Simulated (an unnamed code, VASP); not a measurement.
# Cross-check of TaSe2 between VASP and the unnamed code

Wanted: the spread between two codes on one cell, functional and k mesh. The cell is taken from a series of runs on this material, whose earlier steps may have relaxed or scaled it; both programs get it as it stands.

Program: the unnamed code. Level of theory: plane waves, with VASP 6.6.1 beside it; single point at LDA. Results are calculated unless marked as measured.

**1. Starting point**

The cell holds 3 atoms: 2 Se and 1 Ta. Its edges and angles: a = 3.437 Å, b = 3.437 Å, c = 18.202 Å, α = 90.0°, β = 90.0°, γ = 120.0°. It derives from TaSe2. As first built, before any earlier steps moved the atoms: kind sheets cut from a layered crystal; sheets 1. Vacuum lies along c.

Coordinates:

```cif
data_structure
_symmetry_space_group_name_H-M 'P 1'
_symmetry_Int_Tables_number 1
_cell_length_a 3.4370
_cell_length_b 3.4370
_cell_length_c 18.2017
_cell_angle_alpha 90.000
_cell_angle_beta 90.000
_cell_angle_gamma 120.000
_cell_volume 186.21
loop_
_atom_site_label
_atom_site_type_symbol
_atom_site_fract_x
_atom_site_fract_y
_atom_site_fract_z
_atom_site_occupancy
Se1 Se 0.33333 0.66667 0.58995 1
Se2 Se 0.00000 0.00000 0.41005 1
Ta3 Ta 0.66667 0.33333 0.50000 1
```

**2. VASP: single point, LDA**

With cell and atoms fixed, the geometry can't cause a difference; cores, projectors, grids and the points listed under the comparison can.

Lines of VASP's logs that name or quote its potential files are left out.

File INCAR:

```
SYSTEM = TaSe2
PREC = Accurate
ENCUT = 520
EDIFF = 1E-06
NELM = 100
ISMEAR = 0
SIGMA = 0.05
LREAL = .FALSE.
ALGO = Normal
GGA = CA
NBANDS = 20
ISPIN = 2
MAGMOM = 0 0 0
LMAXMIX = 4
LORBIT = 11
LWAVE = .FALSE.
LCHARG = .FALSE.
KPAR = 2
ISIF = 0
LDIPOL = .TRUE.
IDIPOL = 3
DIPOL = 0.5 0.5 0.5
LVHAR = .TRUE.
```

File POSCAR:

```
TaSe2
1.0
    3.4370000000      0.0000000000      0.0000000000
   -1.7185000000      2.9765293130      0.0000000000
    0.0000000000      0.0000000000     18.2016666666
Se Ta
2 1
Direct
    0.3333333330      0.6666666670      0.5899512586
    0.0000000000      0.0000000000      0.4100487414
    0.6666666670      0.3333333330      0.5000000000
```

File KPOINTS:

```
Automatic mesh
0
Gamma
9 9 1
0 0 0
```

The projector-augmented-wave data sets are Se_GW and Ta_sv_GW (LDA family, release 64).

Started as:

```console
$ mpirun -np 2 vasp_std
```

Numbers of over 12 decimals in the logs are rounded to 6 here.

What it wrote:

```text
[banner, memory and clock lines left out]
running    2 mpi-ranks, on    1 nodes
 distrk:  each k-point on    1 cores,    2 groups
 distr:  one band on    1 cores,    1 groups

 POSCAR found type information on POSCAR SeTa
 POSCAR found :  2 types and       3 ions
 LDA part: xc-table for (Slater(with rela. corr.)+CA(PZ))
 , standard interpolation
 POSCAR, INCAR and KPOINTS ok, starting setup
 FFT: planning ... GRIDC
 FFT: planning ... GRID_SOFT
 FFT: planning ... GRID
 WAVECAR not read
 entering main loop
       N       E                     dE             d eps       ncg     rms          rms(c)
DAV:   1     0.194591003884E+03    0.19459E+03   -0.11684E+04  1176   0.962E+02
DAV:   2    -0.878273806894E+01   -0.20337E+03   -0.19973E+03  1376   0.239E+02
DAV:   3    -0.279075831186E+02   -0.19125E+02   -0.19037E+02  1540   0.761E+01
DAV:   4    -0.281679936434E+02   -0.26041E+00   -0.26000E+00  1344   0.917E+00
DAV:   5    -0.281737558814E+02   -0.57622E-02   -0.57619E-02  1480   0.102E+00    0.565E+01
DAV:   6    -0.261182151787E+02    0.20555E+01   -0.91678E+00  1016   0.128E+01    0.729E+01
DAV:   7    -0.280498872949E+02   -0.19317E+01   -0.43543E+00  1180   0.861E+00    0.126E+02
DAV:   8    -0.260261442626E+02    0.20237E+01   -0.79536E+00  1152   0.138E+01    0.617E+01
DAV:   9    -0.258825096684E+02    0.14363E+00   -0.18893E+00  1136   0.559E+00    0.261E+01
DAV:  10    -0.258917295822E+02   -0.92199E-02   -0.93444E-02  1184   0.147E+00    0.573E+00
DAV:  11    -0.258838520789E+02    0.78775E-02   -0.41999E-02  1300   0.913E-01    0.281E+00
DAV:  12    -0.258840532980E+02   -0.20122E-03   -0.31483E-03  1228   0.351E-01    0.151E+00
DAV:  13    -0.258838532326E+02    0.20007E-03   -0.10904E-03  1200   0.152E-01    0.383E-01
DAV:  14    -0.258840133514E+02   -0.16012E-03   -0.71681E-05  1260   0.421E-02    0.313E-02
[...]
DAV:  19    -0.258845958419E+02   -0.26219E-04   -0.13992E-06  1080   0.358E-03    0.483E-02
DAV:  20    -0.258846214422E+02   -0.25600E-04   -0.37997E-06  1180   0.497E-03    0.748E-03
DAV:  21    -0.258846580277E+02   -0.36586E-04   -0.14612E-06  1040   0.362E-03    0.144E-02
DAV:  22    -0.258846739461E+02   -0.15918E-04   -0.39378E-07  1088   0.184E-03    0.906E-03
DAV:  23    -0.258846850181E+02   -0.11072E-04   -0.36558E-07  1048   0.178E-03    0.217E-03
DAV:  24    -0.258846900673E+02   -0.50492E-05   -0.15416E-07  1040   0.103E-03    0.201E-03
DAV:  25    -0.258846931729E+02   -0.31056E-05   -0.13418E-07   972   0.897E-04    0.123E-03
DAV:  26    -0.258846939885E+02   -0.81559E-06   -0.26154E-08   984   0.396E-04
   1 F= -.25884694E+02 E0= -.25882123E+02  d E =-.514167E-02  mag=     0.0000
```

Parts of OUTCAR (step 2):

```text
ion  position               nearest neighbor table
   1  0.333  0.667  0.590-   3 2.57   3 2.57   3 2.57
   2  0.000  0.000  0.410-   3 2.57   3 2.57   3 2.57
   3  0.667  0.333  0.500-   1 2.57   2 2.57   1 2.57   2 2.57   2 2.57   1 2.57

  LATTYP: Found a hexagonal cell.
 ALAT       =     3.4370000000
 C/A-ratio  =     5.2958006013

 Subroutine GETGRP returns: Found 12 space group operations
 (whereof  6 operations were pure point group operations)

The static configuration has the point symmetry C_3v.
 The point group associated with its full space group is D_3d.

 Found     12 irreducible k-points:

   k-points           NKPTS =     12   k-points in BZ     NKDIM =     12   number of bands    NBANDS=     20

   dimension x,y,z NGX =    28 NGY =   28 NGZ =  140
   dimension x,y,z NGXF=    56 NGYF=   56 NGZF=  280

   ENCUT  =  520.0 eV  38.22 Ry    6.18 a.u.   6.39  6.39 33.84*2*pi/ulx,y,z

   NELECT =      25.0000    total number of electrons

 k-points in reciprocal lattice and weights: Automatic mesh
   0.00000000  0.00000000  0.00000000       0.012
   0.11111111  0.00000000  0.00000000       0.074
   0.22222222  0.00000000  0.00000000       0.074
   0.33333333  0.00000000  0.00000000       0.074
   0.44444444  0.00000000  0.00000000       0.074
   0.11111111  0.11111111  0.00000000       0.074
   0.22222222  0.11111111  0.00000000       0.148
   0.33333333  0.11111111  0.00000000       0.148
   0.44444444  0.11111111  0.00000000       0.074
   0.22222222  0.22222222  0.00000000       0.074
   0.33333333  0.22222222  0.00000000       0.148
   0.33333333  0.33333333  0.00000000       0.025

 dipolmoment           0.000000      0.000000      0.000000 electrons x Angstroem

 average (electrostatic) potential at core
       1 -65.6479       2 -65.6479       3 -94.5977

 E-fermi :  -1.0941

 spin component 1
 k-point     1 :       0.0000    0.0000    0.0000
  band No.  band energies     occupation
    ...
      6     -14.6243      1.00000
      7      -7.1612      1.00000
      8      -4.2070      1.00000
      9      -4.2070      1.00000
     10      -3.5478      1.00000
     11      -1.0239      0.02348
     12      -1.0239      0.02348
     13      -0.9646      0.00012
     14      -0.8896      0.00000
     15      -0.8896      0.00000
    ...

 k-point     2 :       0.1111    0.0000    0.0000
  band No.  band energies     occupation
    ...
      8      -4.8628      1.00000
      9      -4.1278      1.00000
     10      -3.0749      1.00000
     11      -2.5577      1.00000
     12      -1.8689      1.00000
     13      -1.0471      0.09194
     14      -0.1979      0.00000
     15      -0.0525      0.00000
     16       2.3201      0.00000
     17       3.0082      0.00000
    ...

 k-point     3 :       0.2222    0.0000    0.0000
  band No.  band energies     occupation
    ...
      9      -4.4804      1.00000
     10      -4.0395      1.00000
     11      -2.8942      1.00000
     12      -2.4589      1.00000
     13      -1.4833      1.00000
     14       0.2703      0.00000
     15       0.5441      0.00000
     16       2.0176      0.00000
     17       3.0307      0.00000
     18       4.1551      0.00000
    ...

 k-point     4 :       0.3333    0.0000    0.0000
  band No.  band energies     occupation
    ...
      9      -5.2526      1.00000
     10      -4.1873      1.00000
     11      -3.4232      1.00000
     12      -2.5557      1.00000
     13      -1.9703      1.00000
     14       0.8629      0.00000
     15       0.8952      0.00000
     16       2.8357      0.00000
     17       3.2505      0.00000
     18       4.3547      0.00000
    ...

 k-point     5 :       0.4444    0.0000    0.0000
  band No.  band energies     occupation
    ...
      9      -5.0714      1.00000
     10      -4.3713      1.00000
     11      -3.6767      1.00000
     12      -2.4852      1.00000
     13      -2.1825      1.00000
     14       1.1867      0.00000
     15       1.5888      0.00000
     16       3.1721      0.00000
     17       3.4089      0.00000
     18       3.7983      0.00000
    ...

 k-point     6 :       0.1111    0.1111    0.0000
  band No.  band energies     occupation
    ...
      8      -5.4028      1.00000
      9      -4.2454      1.00000
     10      -3.5868      1.00000
     11      -3.1410      1.00000
     12      -2.5074      1.00000
     13      -0.9601      0.00008
     14      -0.0785      0.00000
     15       0.4082      0.00000
     16       2.2820      0.00000
     17       2.5777      0.00000
    ...

  energy-cutoff  :      520.00
  volume of cell :      186.21
      direct lattice vectors                 reciprocal lattice vectors
     3.437000000  0.000000000  0.000000000     0.290951411  0.167980876  0.000000000
    -1.718500000  2.976529313  0.000000000     0.000000000  0.335961751  0.000000000
     0.000000000  0.000000000 18.201666667     0.000000000  0.000000000  0.054940024

 POSITION                                       TOTAL-FORCE (eV/Angst)
 -----------------------------------------------------------------------------------
     -0.00000      1.98435     10.73810         0.000000     -0.000000      0.024569
      0.00000      0.00000      7.46357        -0.000000      0.000000     -0.024569
      1.71850      0.99218      9.10083         0.000000      0.000000      0.000000
 -----------------------------------------------------------------------------------
    total drift:                               -0.000005      0.000003     -0.000001

  FREE ENERGIE OF THE ION-ELECTRON SYSTEM (eV)
  ---------------------------------------------------
  free  energy   TOTEN  =       -25.8846939885 eV

  energy  without entropy=      -25.8795523196  energy(sigma->0) =      -25.88212315

 vacuum level on the upper side and lower side of the slab         3.864         3.864

 total charge
# of ion       s       p       d       f       tot
--------------------------------------------------
    1        1.465   2.336   0.058   0.000   3.858
    2        1.465   2.336   0.058   0.000   3.858
    3        3.293   6.035   2.306   0.053  11.687
--------------------------------------------------
tot          6.222  10.707   2.421   0.053  19.403

 magnetization (x)
# of ion       s       p       d       f       tot
--------------------------------------------------
    1       -0.000   0.000   0.000   0.000  -0.000
    2       -0.000   0.000   0.000   0.000  -0.000
    3       -0.000   0.000   0.000   0.000  -0.000
--------------------------------------------------
tot         -0.000   0.000   0.000   0.000  -0.000

[... 3 further parts left out ...]
```

This run allows spin, but its moments start at zero, where symmetry between the spins tends to hold them. Its electron count is odd, so without a moment it is a metal by construction.

(Part 1 of 2 ends here.)

[Lines on the potential files, build, host, timing and source positions are cut from VASP's logs without a mark.]

[Logs are printed without paths, hosts, clocks, repeated set-up lines and the standing remarks that a program may print on its own settings, such as how far it seeks lower states.]

[Hosts, paths, dates, database ids (printed as entryN), source tags and the programs' standing remarks are cut or masked in the printed files.]
